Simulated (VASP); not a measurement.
# CaGa2 in VASP: further runs

CaGa2 is run at these levels: PBEsol; tasks: single point.

Everything below comes from runs of VASP 6.6.1. Logs are shortened: lines on timing, memory, paths and dates and some standing lists are left out, and cuts for length are marked.

## (1) The cell of the first run

The typed cell holds 3 atoms: a = 4.378 Å, b = 4.332 Å, c = 3.946 Å, α = 90.00°, β = 90.00°, γ = 120.46°.

## (2) Single point, PBEsol (uniaxial strain along a: +1.5 %, then relaxed in part)

File INCAR:

```
SYSTEM = CaGa2
PREC     = Accurate       ! precision mode
ENCUT    = 520            ! plane-wave cutoff, eV
EDIFF    = 1E-6           ! SCF threshold, eV
ISMEAR   = 0              ! smearing method
SIGMA    = 0.1            ! smearing width, eV
LREAL    = .FALSE.        ! projectors in reciprocal space
LASPH    = .TRUE.         ! aspherical terms in the spheres
NELM     = 100            ! most SCF steps
ALGO     = Normal         ! electronic algorithm
ISIF     = 2              ! what is computed and relaxed
LWAVE    = .FALSE.        ! write WAVECAR
LCHARG   = .FALSE.        ! write CHGCAR
GGA      = PS             ! functional
NBANDS   = 25             ! bands
```

File KPOINTS:

```
Automatic mesh
0
G
  12 12 10
  0 0 0
```

File POSCAR:

```
CaGa2
1.0
    4.3782392670     -0.0043145486      0.0000000000
   -2.1927871180      3.7362786200      0.0000000000
    0.0000000000      0.0000000000      3.9457000629
Ca Ga
1 2
Direct
    0.0000000000      0.0000000000      0.0000000000
    0.3329996104      0.6658340052      0.5000000000
    0.6670003896      0.3341659948      0.5000000000
```

Potentials or basis: VASP PAW PBE potentials, release 64 (Ca_sv, Ga_d).

Started as:

```
cat potpaw_PBE.64/Ca_sv/POTCAR potpaw_PBE.64/Ga_d/POTCAR > POTCAR
mpirun -np 1 vasp_std > vasp.out
```

OUTCAR:

```text
SYSTEM = CaGa2
   PREC = Accurate
   ENCUT = 520
   EDIFF = 1E-6
   ISMEAR = 0
   LREAL = .FALSE.
   LASPH = .TRUE.
   NELM = 100
   ISIF = 2
   GGA = PS

 ion  position               nearest neighbor table
   1  0.000  0.000  0.000-
   2  0.333  0.666  0.500-   3 2.50   3 2.51   3 2.52
   3  0.667  0.334  0.500-   2 2.50   2 2.51   2 2.52

  Warning from LATTYP: Monoclinic adjustment (A1->A3, A2->A1, A3->A2)!
  Warning from LATTYP: Got some problem with cell dimensions!
  Tried to take original basis but could not verify dimensions!
  LATTYP: Found a simple monoclinic cell.
 ALAT       =     4.3247840323
 B/A-ratio  =     0.9123461503
 C/A-ratio  =     1.0017184012
 COS(beta)  =    -0.4884434418

  Lattice vectors:

 A1 = (   2.1854521490,   3.7319640714,   0.0000000000)
 A2 = (   0.0000000000,   0.0000000000,   3.9457000629)
 A3 = (   2.1927871180,  -3.7362786200,   0.0000000000)

Analysis of symmetry for initial positions (statically):
=====================================================================
 Subroutine PRICEL returns:
 Original cell was already a primitive cell.

 Routine SETGRP: Setting up the symmetry group for a
 simple monoclinic supercell.

 Subroutine GETGRP returns: Found  4 space group operations
 (whereof  4 operations were pure point group operations)
 out of a pool of  4 trial point group operations.

The static configuration has the point symmetry C_2h.

Analysis of symmetry for dynamics (positions and initial velocities):
=====================================================================
 Subroutine PRICEL returns:
 Original cell was already a primitive cell.

 Routine SETGRP: Setting up the symmetry group for a
 simple monoclinic supercell.

 Subroutine GETGRP returns: Found  4 space group operations
 (whereof  4 operations were pure point group operations)
 out of a pool of  4 trial point group operations.

The dynamic configuration has the point symmetry C_2h.

 Subroutine INISYM returns: Found  4 space group operations
 (whereof  4 operations are pure point group operations),
 and found     1 'primitive' translations

----------------------------------------------------------------------------------------

                                     Primitive cell

  volume of cell :      64.5077

  direct lattice vectors                    reciprocal lattice vectors
     4.378239267 -0.004314549  0.000000000     0.228534492  0.134124765  0.000000000
    -2.192787118  3.736278620  0.000000000     0.000263905  0.267800876  0.000000000
     0.000000000  0.000000000  3.945700063     0.000000000  0.000000000  0.253440450

  length of vectors
     4.378241393  4.332215746  3.945700063     0.264985786  0.267801006  0.253440450

  position of ions in fractional coordinates (direct lattice)
     0.000000000  0.000000000  0.000000000
     0.332999610  0.665834005  0.500000000
     0.667000390  0.334165995  0.500000000

  ion indices of the primitive-cell ions
   primitive index   ion index
                 1           1
                 2           2
                 3           3

----------------------------------------------------------------------------------------

 KPOINTS: Automatic mesh

Automatic generation of k-mesh.
 Grid dimensions read from file:
 generate k-points for:   12   12   10

 Generating k-lattice:

  Cartesian coordinates                     Fractional coordinates (reciprocal lattice)
     0.019044541  0.011177064  0.000000000     0.083333333  0.000000000  0.000000000
     0.000021992  0.022316740  0.000000000     0.000000000  0.083333333  0.000000000
     0.000000000  0.000000000  0.025344045     0.000000000  0.000000000  0.100000000

  Length of vectors
     0.022082149  0.022316751  0.025344045

  Shift w.r.t. Gamma in fractional coordinates (k-lattice)
     0.000000000  0.000000000  0.000000000

 Subroutine IBZKPT returns following result:
 ===========================================

 Found    444 irreducible k-points:

 Following reciprocal coordinates:
            Coordinates               Weight
  0.000000  0.000000  0.000000      1.000000
  0.083333  0.000000  0.000000      2.000000
  0.166667  0.000000  0.000000      2.000000
  0.250000  0.000000  0.000000      2.000000
  0.333333 -0.000000  0.000000      2.000000
  0.416667  0.000000  0.000000      2.000000
[... 16 lines left out ...]
  0.250000  0.166667  0.000000      2.000000
  0.333333  0.166667  0.000000      2.000000
 [... further k-points ...]
   k-points           NKPTS =    444   k-points in BZ     NKDIM =    444   number of bands    NBANDS=     25
   number of dos      NEDOS =    301   number of ions     NIONS =      3
   total plane-waves  NPLWV =  34560
   dimension x,y,z NGX =    36 NGY =   32 NGZ =   30
   dimension x,y,z NGXF=    72 NGYF=   64 NGZF=   60
   ions per type =               1   2
   NGX,Y,Z   is equivalent  to a cutoff of  13.67, 12.28, 12.64 a.u.
   NGXF,Y,Z  is equivalent  to a cutoff of  27.34, 24.56, 25.28 a.u.
 SYSTEM =  CaGa2
   PREC   = accura    normal or accurate (medium, high low for compatibility)
   ISTART =      0    job   : 0-new  1-cont  2-samecut
   ICHARG =      2    charge: 1-file 2-atom 10-const
   ISPIN  =      1    spin polarized calculation?
   LNONCOLLINEAR =      F non collinear calculations
   LSORBIT =      F    spin-orbit coupling
   LASPH  =      T    aspherical Exc in radial PAW
   ENCUT  =  520.0 eV  38.22 Ry    6.18 a.u.   8.14  8.06  7.34*2*pi/ulx,y,z
   NELM   =    100;   NELMIN=  2; NELMDL= -5     # of ELM steps
   EDIFF  = 0.1E-05   stopping-criterion for ELM
   LREAL  =      F    real-space projection
   EDIFFG = 0.1E-04   stopping-criterion for IOM
   NSW    =      0    number of steps for IOM
   IBRION =     -1    ionic relax: 0-MD 1-quasi-New 2-CG
   NFREE  =      0    steps in history (QN), initial steepest desc. (CG)
   ISIF   =      2    stress and relaxation
   ISYM   =      2    0-nonsym 1-usesym 2-fastsym
   POTIM  = 0.5000    time-step for ionic-motion
   TEBEG  =    0.0;   TEEND  =   0.0 temperature during run
   PSTRESS=    0.0 pullay stress
   NELECT =      36.0000    total number of electrons
   NUPDOWN=      -1.0000    fix difference up-down
   EMIN   =  10.00;   EMAX   =-10.00  energy-range for DOS
   EFERMI =   0.00;   METHOD = LEGACY
   ISMEAR =     0;   SIGMA  =   0.10  broadening in eV -4-tet -1-fermi 0-gaus
   EFERMI_NEDOS =   21; number of points for ismear=-14 and -15
   IALGO  =     38    algorithm
   IMIX   =      4    mixing-type and parameters
     AMIX     =   0.40;   BMIX     =  1.00
     AMIX_MAG =   1.60;   BMIX_MAG =  1.00
  volume/ion in A,a.u.               =      21.50       145.11
  Fermi-wavevector in a.u.,A,eV,Ry     =   1.347840  2.547049 24.717348  1.816674
  Thomas-Fermi vector in A             =   2.475558
   LORBIT       =      0    0 simple, 1 ext, 2 COOP (PROOUT), +10 PAW based schemes
   GGA     = PS    functional components
   LHFCALC =     F    Hartree Fock is set to
   AEXX    =    0.0000 exact exchange contribution
   IVDW    =     0    specifies the selected vdW correction
   LEPSILON=     F    determine dielectric tensor
   LRPA    =     F    only Hartree local field effects (RPA)
 non-spin polarized calculation
 Gauss-broadening in eV      SIGMA  =   0.10
  energy-cutoff  :      520.00
  volume of cell :       64.51
 maximum number of plane-waves:      1754
 NGX is ok and might be reduce to    36
   NGX = 17   NGY = 17   NGZ = 15

 number of electron      35.9999996 magnetization

 Free energy of the ion-electron system (eV)
  ---------------------------------------------------
  ext. energy  EPLUGINS =         0.00000000
  ---------------------------------------------------
  free energy    TOTEN  =       -10.37244025 eV

  energy without entropy =      -10.36634117  energy(sigma->0) =      -10.36939071

 E-fermi :   4.5211     XC(G=0): -10.3437

 val. band max:        4.5193708076   @ k =   0.3333  -0.0000   0.1000
 cond. band min:       4.5242026145   @ k =  -0.3333   0.3333   0.1000
 fundamental gap:      0.0048318069
 Fermi energy:         4.5210871431

 k-point     1 :       0.0000    0.0000    0.0000
  band No.  band energies     occupation
      1     -36.1875      2.00000
      2     -17.3211      2.00000
      3     -17.2795      2.00000
      4     -17.2789      2.00000
      5     -10.4076      2.00000
      6     -10.3118      2.00000
[... 17 lines left out ...]
     24       8.4612      0.00000
     25       9.5321      0.00000

 k-point     2 :       0.0833    0.0000    0.0000
  band No.  band energies     occupation
      1     -36.1873      2.00000
      2     -17.3208      2.00000
      3     -17.2829      2.00000
      4     -17.2798      2.00000
      5     -10.4069      2.00000
      6     -10.3290      2.00000
[... 17 lines left out ...]
     24       8.5407      0.00000
     25       9.7269      0.00000

 k-point     3 :       0.1667    0.0000    0.0000
  band No.  band energies     occupation
      1     -36.1868      2.00000
      2     -17.3199      2.00000
      3     -17.2926      2.00000
      4     -17.2818      2.00000
      5     -10.4084      2.00000
      6     -10.3631      2.00000
[... 17 lines left out ...]
     24       8.7352      0.00000
     25       9.7098      0.00000

 k-point     4 :       0.2500    0.0000    0.0000
  band No.  band energies     occupation
      1     -36.1862      2.00000
      2     -17.3188      2.00000
      3     -17.3058      2.00000
      4     -17.2845      2.00000
      5     -10.4237      2.00000
      6     -10.3955      2.00000
[... 17 lines left out ...]
     24       8.8769      0.00000
     25       9.8127      0.00000
[... 477 lines left out ...]
 k-point    22 :       0.1667    0.1667    0.0000
  band No.  band energies     occupation
      1     -36.1858      2.00000
      2     -17.3181      2.00000
      3     -17.3109      2.00000
      4     -17.2886      2.00000
      5     -10.4496      2.00000
      6     -10.3811      2.00000
[... 17 lines left out ...]
     24       9.4330      0.00000
     25       9.7901      0.00000

 k-point    23 :       0.2500    0.1667    0.0000
  band No.  band energies     occupation
      1     -36.1852      2.00000
      2     -17.3199      2.00000
      3     -17.3172      2.00000
      4     -17.2931      2.00000
      5     -10.4812      2.00000
      6     -10.3947      2.00000
[... 17 lines left out ...]
     24       9.7886      0.00000
     25       9.9495      0.00000

 k-point    24 :       0.3333    0.1667    0.0000
  band No.  band energies     occupation
      1     -36.1848      2.00000
      2     -17.3257      2.00000
      3     -17.3165      2.00000
      4     -17.2969      2.00000
      5     -10.5040      2.00000
      6     -10.4031      2.00000
[... 17 lines left out ...]
     24       9.8869      0.00000
     25      10.4357      0.00000

 [... further k-points ...]

------------------------ aborting loop because EDIFF is reached ----------------------------------------

  FORCE on cell =-STRESS in cart. coord.  units (eV):
  Direction    XX          YY          ZZ          XY          YZ          ZX
  --------------------------------------------------------------------------------------
  -------------------------------------------------------------------------------------
  Total       -0.6412119      0.0555087      0.0319329      0.0459198      0.0000000      0.0000000
  in kB      -15.9257749      1.3786697      0.7931176      1.1405108      0.0000000      0.0000000
  external PRESSURE =      -4.5846625 kB  Pullay stress =       0.0000000 kB

 VOLUME and BASIS-vectors are now :
 -----------------------------------------------------------------------------
  energy-cutoff  :      520.00
  volume of cell :       64.51
      direct lattice vectors                 reciprocal lattice vectors
     4.378239267 -0.004314549  0.000000000     0.228534492  0.134124765  0.000000000
    -2.192787118  3.736278620  0.000000000     0.000263905  0.267800876  0.000000000
     0.000000000  0.000000000  3.945700063     0.000000000  0.000000000  0.253440450

 POSITION                                       TOTAL-FORCE (eV/Angst)
 -----------------------------------------------------------------------------------
      0.00000      0.00000      0.00000         0.000000      0.000000      0.000000
     -0.00208      2.48630      1.97285        -0.000025      0.000492      0.000000
      2.18753      1.24566      1.97285         0.000025     -0.000492     -0.000000
 -----------------------------------------------------------------------------------
    total drift:                               -0.000000      0.000000     -0.000000

  FREE ENERGIE OF THE ION-ELECTRON SYSTEM (eV)
  ---------------------------------------------------
  free  energy   TOTEN  =       -10.3724402528 eV

  energy  without entropy=      -10.3663411713  energy(sigma->0) =      -10.36939071
```

It took 3.9 min on 1 thread of Intel Xeon 6975P-C (Granite Rapids), shared host; peak memory 0.7 GiB.

Results:

```yaml
Free_energy: -10.3724 eV
Pressure: -0.5 GPa
Band_gap_on_the_k_mesh: zero (bands 18 and 19 overlap by 2.70 eV)
```

Stress tensor (GPa, compression positive):
```
-1.59  0.11  0.00
 0.11  0.14  0.00
 0.00  0.00  0.08
```

Caveat: the cell differs from its parent crystal (uniaxial strain along a: +1.5 %, then relaxed in part); the PAW data sets were made with another functional, which shifts forces and pressure a little.

## (3) Single point, PBEsol

This run uses another cell than the first one, of 22.91 Å³/atom.

File INCAR:

```
SYSTEM = CaGa2
ALGO = Normal
EDIFF = 1E-7
ENCUT = 520
GGA = PS
ISIF = 2
ISMEAR = 0
LASPH = .TRUE.
LCHARG = .FALSE.
LREAL = .FALSE.
LWAVE = .FALSE.
NBANDS = 25
NELM = 100
PREC = Accurate
SIGMA = 0.1
```

File KPOINTS:

```
k-points
0
G
  6 6 4
  0 0 0
```

File POSCAR:

```
CaGa2
1.0
    4.2388581123      0.0000000000      0.0000000000
   -2.1194290561      3.6709588083      0.0000000000
    0.0000000000      0.0000000000      4.4164090900
Ca Ga
1 2
Direct
    0.0000000000      0.0000000000      0.0000000000
    0.3333333300      0.6666666700      0.5000000000
    0.6666666700      0.3333333300      0.5000000000
```

Potentials or basis: VASP PAW PBE potentials, release 64 (Ca_sv, Ga_d).

Started as:

```
cat potpaw_PBE.64/Ca_sv/POTCAR potpaw_PBE.64/Ga_d/POTCAR > POTCAR
mpirun -np 1 vasp_std > vasp.out
```

Run time: 16 s. Hardware: 1 thread of Intel Xeon 6975P-C (Granite Rapids), shared host; peak memory 0.19 GiB.

The run converged. Its results:

| Quantity | Value |
| --- | --- |
| Free energy | -10.3231 eV |
| Pressure | -1.0 GPa |
| Band gap on the k mesh | zero (bands 18 and 19 overlap by 1.91 eV) |

Stress tensor (GPa, compression positive):
```
-0.33  0.00  0.00
 0.00 -0.33  0.00
 0.00  0.00 -2.36
```

Levels at points of the mesh, in eV from the Fermi level:
| k point | band 16 | band 17 | band 18 | band 19 | band 20 | band 21 |
| --- | --- | --- | --- | --- | --- | --- |
| (0.00, 0.00, 0.00) | -0.63 | 0.04 | 0.04 | 0.67 | 1.35 | 3.72 |
| (0.50, 0.00, 0.00) | -5.96 | -1.07 | -0.05 | 0.24 | 3.00 | 3.35 |
| (0.00, 0.00, 0.50) | -3.93 | 0.99 | 0.99 | 2.00 | 2.00 | 2.06 |
| (0.50, 0.00, 0.50) | -5.27 | -1.46 | -1.36 | -0.89 | 1.97 | 3.86 |

Caveat: the PAW data sets were made with another functional, which shifts forces and pressure a little.

The gap in the log of VASP goes by the Fermi energy; the results here count the filled bands.